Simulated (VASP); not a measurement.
Energy against volume of Ag2O (cuprite). Method: optB88-vdW, VASP's PBE PAW potentials (set 64) (plane waves; VASP 6.6.1).

```
V (Å³/atom)  E (eV/atom)
-----------  -----------
17.113          -0.98825
17.659          -1.00260
18.206          -1.00735
18.752          -1.00410
19.298          -0.99423
```

**Question.** Fit a third-order Birch-Murnaghan equation of state.

**Answer.** 
```yaml
volume_per_atom: 18.24 Å³/atom
bulk_modulus: 77.1 GPa
pressure_derivative_of_the_bulk_modulus: 5.21
lattice_constant_a: 4.783 Å
```

Measured: a 4.745 Å at 15 K (computed value off by +0.8 %), as given by M. K. Gupta et al., Journal of Applied Physics (2014), arXiv:1311.4701. The calculation is for a static lattice, while the measured a holds thermal and zero-point effects, which are part of the difference.

The compound is Ag2O in the cuprite structure. It was relaxed first.
